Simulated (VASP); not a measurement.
## From an unnamed-code input to VASP: Na2Te (measured structure)

Unnamed-code input

```yaml
crystal:
  lattice:
    - [0.0, 3.6390756049, 3.6390756049]
    - [3.6390756049, 0.0, 3.6390756049]
    - [3.6390756049, 3.6390756049, 0.0]
  atoms:
    - { symbol: Na, position: [0.25, 0.25, 0.25] }
    - { symbol: Na, position: [0.75, 0.75, 0.75] }
    - { symbol: Te, position: [0.0, 0.0, 0.0] }
kpoints:
  mp_grid: { grid: [6, 6, 6] }
  band_path:
    path:
      - [0.0, 0.0, 0.0]
      - [0.5, 0.0, 0.5]
      - [0.625, 0.25, 0.625]
      - [0.375, 0.375, 0.75]
      - [0.5, 0.5, 0.5]
      - [0.5, 0.25, 0.75]
    npoints: 1
hamiltonian:
  xc: pbe
scf:
  occupations: { method: fermi_dirac, width: 0.02 }
  n_extra_bands: 4
output:
  forces: true
  stress: true
  eigenvalues: true
```

Translate this input to VASP.



INCAR

```
ENCUT = 520
PREC = Accurate
IBRION = -1
NELM = 120
LWAVE = .FALSE.
LREAL = .FALSE.
ISIF = 2
GGA = PE
SIGMA = 0.02
NSW = 0
ISMEAR = -1
EDIFF = 1E-7
LCHARG = .FALSE.
LASPH = .TRUE.
NBANDS = 17
```

KPOINTS

```
KPOINTS created by Atomic Simulation Environment
0
Gamma
6 6 6
0 0 0
```

KPOINTS_OPT

```
special points
6
Reciprocal
0.0000000000 0.0000000000 0.0000000000 1
0.5000000000 0.0000000000 0.5000000000 1
0.6250000000 0.2500000000 0.6250000000 1
0.3750000000 0.3750000000 0.7500000000 1
0.5000000000 0.5000000000 0.5000000000 1
0.5000000000 0.2500000000 0.7500000000 1
```

POSCAR

```
Na Te
 1.0000000000000000
     0.0000000000000000    3.6390756048993977    3.6390756048993977
     3.6390756048993977   -0.0000000000000000    3.6390756048993977
     3.6390756048993977    3.6390756048993977   -0.0000000000000000
 Na  Te
   2   1
Cartesian
  1.8195378024496993  1.8195378024496993  1.8195378024496993
  5.4586134073490982  5.4586134073490982  5.4586134073490982
 -0.0000000000000000 -0.0000000000000000 -0.0000000000000000
```

VASP ran with the recommended PBE PAW datasets (20 valence electrons in the cell). Other inputs would serve too.

```json
{"": "gap between bands v and c", "unnamed code": "2.09 eV", "VASP": "2.08 eV"}
{"": "least direct gap", "unnamed code": "2.09 eV", "VASP": "2.08 eV"}
{"": "pressure", "unnamed code": "0.4 GPa", "VASP": "0.5 GPa"}
```

Each program uses its own PAW datasets. VASP's cell holds 20 valence electrons and the unnamed code's 34. The unnamed code's stress includes a Pulay correction; VASP's doesn't.

The PBE single point behind this (3 atoms in its input) needed 31 s on one MPI rank of Intel Xeon Platinum 8488C. Command: `mpirun -np 1 vasp_std`. The host was shared with other jobs.
